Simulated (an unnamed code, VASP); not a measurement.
# Al16B15PbO48 (Pb_B) in two plane-wave programs

Aim: how closely do two programs agree when they are given the same cell, functional and k mesh? The cell is taken from a series of runs on this material, whose earlier steps may have relaxed, scaled, displaced or heated it; both programs get it as it stands.

Main program and level: unnamed code; plane waves, with VASP 6.6.1 beside it; HSE06.

**1. Starting point**

The cell holds 80 atoms: 16 Al, 15 B, 48 O and 1 Pb. Its edges and angles: a = 10.516 Å, b = 10.516 Å, c = 10.516 Å, α = 50.4°, β = 50.4°, γ = 50.4°. It derives from AlBO3 (AlBO3 (R-3c)). Nearest the centre at fractional (0.625, 0.625, 0.125): Pb80 at 0.52 Å, O79 at 1.83 Å, O45 at 1.84 Å, O56 at 2.27 Å, O70 at 2.75 Å, O58 at 2.75 Å, O78 at 2.76 Å, O47 at 2.79 Å. The cell carries charge −1.

Structure file:

```
Al B O Pb
1.0
     4.47530    2.58382    9.15827
    -4.47530    2.58382    9.15827
     0.00000   -5.16764    9.15827
Al B O Pb
16 15 48 1
Direct
  0.00138 0.00099 0.99592
  0.24982 0.25343 0.25023
  0.99859 0.00285 0.49834
  0.24849 0.25024 0.74891
  0.01858 0.50169 0.97596
  0.24501 0.76079 0.23951
  0.01636 0.49290 0.49775
  0.25082 0.75353 0.74753
  0.47999 0.01737 0.99836
  0.73888 0.22759 0.26508
  0.49697 0.99836 0.49937
  0.75085 0.25116 0.75037
  0.49735 0.50205 0.00311
  0.75297 0.75387 0.25324
  0.48690 0.47681 0.52537
  0.75813 0.74703 0.74309
  0.10694 0.13751 0.12953
  0.40796 0.37789 0.37077
  0.12426 0.12520 0.62351
  0.37714 0.37715 0.87752
  0.12759 0.62539 0.12390
  0.37294 0.88481 0.37485
  0.13074 0.63269 0.61255
  0.37799 0.87465 0.87397
  0.62368 0.12728 0.12357
  0.87714 0.37837 0.37618
  0.62647 0.11319 0.63804
  0.87430 0.37700 0.87484
  0.87733 0.86930 0.37520
  0.62849 0.62460 0.62502
  0.87428 0.87550 0.87422
  0.12947 0.47138 0.27780
  0.47063 0.28086 0.11800
  0.22105 0.37839 0.02718
  0.36803 0.03883 0.22047
  0.02772 0.22335 0.37641
  0.27634 0.12372 0.47116
  0.14276 0.47425 0.76114
  0.46728 0.25724 0.66388
  0.23659 0.37481 0.52611
  0.37798 0.02839 0.72024
  0.02744 0.22229 0.87538
  0.25580 0.14661 0.97289
  0.10780 0.98400 0.28053
  0.42399 0.83329 0.10891
  0.21784 0.87766 0.02165
  0.37132 0.53684 0.21209
  0.03247 0.71874 0.37372
  0.28413 0.63780 0.46153
  0.12453 0.97273 0.77735
  0.47289 0.77831 0.62755
  0.21873 0.87991 0.52885
  0.37685 0.52929 0.72243
  0.03250 0.72538 0.87081
  0.27884 0.62564 0.96813
  0.54126 0.39292 0.36630
  0.95256 0.29103 0.13238
  0.72063 0.37624 0.02907
  0.87847 0.02198 0.22000
  0.53013 0.20176 0.35960
  0.77529 0.11865 0.48031
  0.62599 0.47085 0.77830
  0.97216 0.27976 0.62335
  0.71862 0.37640 0.52656
  0.87288 0.03128 0.72171
  0.52931 0.22291 0.87833
  0.77961 0.12618 0.97018
  0.62649 0.97136 0.27445
  0.97389 0.77965 0.12419
  0.72127 0.87335 0.02915
  0.88719 0.53208 0.22401
  0.52776 0.73759 0.37929
  0.78220 0.62499 0.47232
  0.63038 0.95936 0.78664
  0.97866 0.78453 0.60992
  0.72419 0.87204 0.52747
  0.87961 0.52483 0.71571
  0.53178 0.72079 0.87325
  0.82947 0.62154 0.91964
  0.64002 0.61107 0.17239
```

**2. VASP: single point, HSE06**

With cell and atoms fixed, the geometry can't cause a difference; cores, projectors, grids and the points listed under the comparison can.

Lines of VASP's logs that name or quote its potential files are left out.

The run reads the wave functions of an earlier VASP run, which isn't shown here.

Input file INCAR:

```
SYSTEM = Al16B15PbO48
PREC = Accurate
ENCUT = 520
EDIFF = 1E-06
NELM = 100
ISMEAR = 0
SIGMA = 0.01
LREAL = Auto
ALGO = Normal
LHFCALC = .TRUE.
AEXX = 0.25
GGA = PE
HFSCREEN = 0.208
LASPH = .TRUE.
NELECT = 396
NBANDS = 254
PRECFOCK = Fast
LORBIT = 11
LWAVE = .FALSE.
LCHARG = .FALSE.
ISIF = 2
ISYM = 0
```

Input file POSCAR:

```
Al16B15PbO48
1.0
    4.4753042491      2.5838181129      9.1582650571
   -4.4753042491      2.5838181129      9.1582650571
    0.0000000000     -5.1676362259      9.1582650571
Al B O Pb
16 15 48 1
Direct
    0.0013800000      0.0009900000      0.9959200000
    0.2498200000      0.2534300000      0.2502300000
    0.9985900000      0.0028500000      0.4983400000
    0.2484900000      0.2502400000      0.7489100000
    0.0185800000      0.5016900000      0.9759600000
    0.2450100000      0.7607900000      0.2395100000
    0.0163600000      0.4929000000      0.4977500000
    0.2508200000      0.7535300000      0.7475300000
    0.4799900000      0.0173700000      0.9983600000
    0.7388800000      0.2275900000      0.2650800000
    0.4969700000      0.9983600000      0.4993700000
    0.7508500000      0.2511600000      0.7503700000
    0.4973500000      0.5020500000      0.0031100000
    0.7529700000      0.7538700000      0.2532400000
    0.4869000000      0.4768100000      0.5253700000
    0.7581300000      0.7470300000      0.7430900000
    0.1069400000      0.1375100000      0.1295300000
    0.4079600000      0.3778900000      0.3707700000
    0.1242600000      0.1252000000      0.6235100000
    0.3771400000      0.3771500000      0.8775200000
    0.1275900000      0.6253900000      0.1239000000
    0.3729400000      0.8848100000      0.3748500000
    0.1307400000      0.6326900000      0.6125500000
    0.3779900000      0.8746500000      0.8739700000
    0.6236800000      0.1272800000      0.1235700000
    0.8771400000      0.3783700000      0.3761800000
    0.6264700000      0.1131900000      0.6380400000
    0.8743000000      0.3770000000      0.8748400000
    0.8773300000      0.8693000000      0.3752000000
    0.6284900000      0.6246000000      0.6250200000
    0.8742800000      0.8755000000      0.8742200000
    0.1294700000      0.4713800000      0.2778000000
    0.4706300000      0.2808600000      0.1180000000
    0.2210500000      0.3783900000      0.0271800000
    0.3680300000      0.0388300000      0.2204700000
    0.0277200000      0.2233500000      0.3764100000
    0.2763400000      0.1237200000      0.4711600000
    0.1427600000      0.4742500000      0.7611400000
    0.4672800000      0.2572400000      0.6638800000
    0.2365900000      0.3748100000      0.5261100000
    0.3779800000      0.0283900000      0.7202400000
    0.0274400000      0.2222900000      0.8753800000
    0.2558000000      0.1466100000      0.9728900000
    0.1078000000      0.9840000000      0.2805300000
    0.4239900000      0.8332900000      0.1089100000
    0.2178400000      0.8776600000      0.0216500000
    0.3713200000      0.5368400000      0.2120900000
    0.0324700000      0.7187400000      0.3737200000
    0.2841300000      0.6378000000      0.4615300000
    0.1245300000      0.9727300000      0.7773500000
    0.4728900000      0.7783100000      0.6275500000
    0.2187300000      0.8799100000      0.5288500000
    0.3768500000      0.5292900000      0.7224300000
    0.0325000000      0.7253800000      0.8708100000
    0.2788400000      0.6256400000      0.9681300000
    0.5412600000      0.3929200000      0.3663000000
    0.9525600000      0.2910300000      0.1323800000
    0.7206300000      0.3762400000      0.0290700000
    0.8784700000      0.0219800000      0.2200000000
    0.5301300000      0.2017600000      0.3596000000
    0.7752900000      0.1186500000      0.4803100000
    0.6259900000      0.4708500000      0.7783000000
    0.9721600000      0.2797600000      0.6233500000
    0.7186200000      0.3764000000      0.5265600000
    0.8728800000      0.0312800000      0.7217100000
    0.5293100000      0.2229100000      0.8783300000
    0.7796100000      0.1261800000      0.9701800000
    0.6264900000      0.9713600000      0.2744500000
    0.9738900000      0.7796500000      0.1241900000
    0.7212700000      0.8733500000      0.0291500000
    0.8871900000      0.5320800000      0.2240100000
    0.5277600000      0.7375900000      0.3792900000
    0.7822000000      0.6249900000      0.4723200000
    0.6303800000      0.9593600000      0.7866400000
    0.9786600000      0.7845300000      0.6099200000
    0.7241900000      0.8720400000      0.5274700000
    0.8796100000      0.5248300000      0.7157100000
    0.5317800000      0.7207900000      0.8732500000
    0.8294700000      0.6215400000      0.9196400000
    0.6400200000      0.6110700000      0.1723900000
```

Input file KPOINTS:

```
Automatic mesh
0
Gamma
1 1 1
0.25 0.25 0.25
```

PAW data sets: Al, B, O and Pb_d (PBE family, release 64).

Run with:

```
$ export OMP_NUM_THREADS=3
$ mpirun -np 1 vasp_std
```

Numbers of over 12 decimals in the logs are rounded to 6 here.

Output:

```text
[banner, memory and clock lines left out]
running    1 mpi-ranks, on    1 nodes
[...]
Offloading initialized ...    1 GPUs detected
[...]
LDA part: xc-table for (Slater+PW92), standard interpolation
|                                                                             |
|           W    W    AA    RRRRR   N    N  II  N    N   GGGG   !!!           |
|           W    W   A  A   R    R  NN   N  II  NN   N  G    G  !!!           |
|           W    W  A    A  R    R  N N  N  II  N N  N  G       !!!           |
|           W WW W  AAAAAA  RRRRR   N  N N  II  N  N N  G  GGG   !            |
|           WW  WW  A    A  R   R   N   NN  II  N   NN  G    G                |
|           W    W  A    A  R    R  N    N  II  N    N   GGGG   !!!           |
|                                                                             |
|     Your generating k-point grid is not commensurate with the symmetry      |
|     of the lattice. This can cause slow convergence with respect to         |
|     k-points for HF-type calculations.                                      |
[...]
|      ) and/or shift your grid to Gamma (G) (e.g. required for               |
|        hexagonal, fcc, and fcc-orthorhombic lattices).                      |
|      ) and/or set KBLOWUP = .FALSE.                                         |
|                                                                             |

 found WAVECAR, reading the header
 POSCAR, INCAR and KPOINTS ok, starting setup
[...]
reading WAVECAR
 the WAVECAR file was read successfully
 initial charge from wavefunction
 entering main loop
       N       E                     dE             d eps       ncg     rms          rms(c)
DAV:   1    -0.726187325169E+03   -0.72619E+03   -0.13031E+01   568   0.933E+00    0.209E+01
DAV:   2    -0.726329447023E+03   -0.14212E+00   -0.93372E-01   744   0.234E+00    0.212E+01
DAV:   3    -0.726296288591E+03    0.33158E-01   -0.61954E-02   592   0.566E-01    0.141E+01
DAV:   4    -0.726289106993E+03    0.71816E-02   -0.13390E-02   712   0.267E-01    0.879E+00
[...]
DAV:  10    -0.726285228225E+03    0.66350E-05   -0.45326E-06   520   0.637E-03    0.354E-01
DAV:  11    -0.726285226976E+03    0.12493E-05   -0.17018E-06   384   0.447E-03    0.206E-01
DAV:  12    -0.726285227126E+03   -0.14955E-06   -0.86985E-07   296   0.361E-03
   1 F= -.72628523E+03 E0= -.72628523E+03  d E =-.105276E-67
```

OUTCAR, selected parts (step 2):

```text
  Total       37.1136646     38.9510024     35.9158188     -3.9364540      0.3070025     -5.2012770
  in kB       93.5826756     98.2155511     90.5622891     -9.9258292      0.7741116    -13.1150998
  external PRESSURE =      94.1201719 kB  Pullay stress =       0.0000000 kB

 POSITION                                       TOTAL-FORCE (eV/Angst)
 -----------------------------------------------------------------------------------
      0.00175     -5.14043      9.14260         0.004517     -0.019312      0.003014
     -0.01616      0.00721      6.90057        -0.006255      0.014786      0.008527
      4.45624      0.01230     13.73538         0.006278     -0.000444      0.012350
     -0.00783     -2.58147     11.42622        -0.001558     -0.009593      0.004924
     -2.16206     -3.69912     13.70287         0.022607     -0.024331      0.024836
     -2.30827      1.36110     11.40488         0.001644     -0.035946     -0.024785
     -2.13266     -1.25636      9.22246        -0.011943      0.013513      0.002842
     -2.24978     -1.26791     16.04418         0.013220     -0.007114     -0.001296
[...]
-2.24387      1.28310     18.26799         0.013558     -0.007750     -0.006285
      2.23626     -1.28863     16.04876        -0.009122     -0.006178     -0.000879
     -0.02103      2.56620      9.18125         0.004476      0.008946     -0.013712
     -0.00403      2.58475     16.11928         0.010790      0.013641      0.024790
      0.04516     -0.22487     13.63739         0.006441      0.025263      0.005900
[...]
-----------------------------------------------------------------------------------
    total drift:                                0.005268      0.000682     -0.017891

  FREE ENERGIE OF THE ION-ELECTRON SYSTEM (eV)
  ---------------------------------------------------
  free  energy   TOTEN  =      -726.2852271256 eV

  energy  without entropy=     -726.2852271256  energy(sigma->0) =     -726.28522713

[... 3 further parts left out ...]
[key lines of the parts left out:]
E-fermi :   7.0182
```

The run ends at a pressure of 9.41 GPa, with forces up to 0.10 eV/Å.

(Part 1 of 2 ends here.)

[Lines on the potential files, build, host, timing and source positions are cut from VASP's logs without a mark.]

[Logs are printed without paths, hosts, clocks, repeated set-up lines and the standing remarks that a program may print on its own settings, such as how far it seeks lower states.]

[Hosts, paths, dates, database ids (printed as entryN), source tags and the programs' standing remarks are cut or masked in the printed files.]

[VASP runs that did not converge can be left out without a line of their own.]
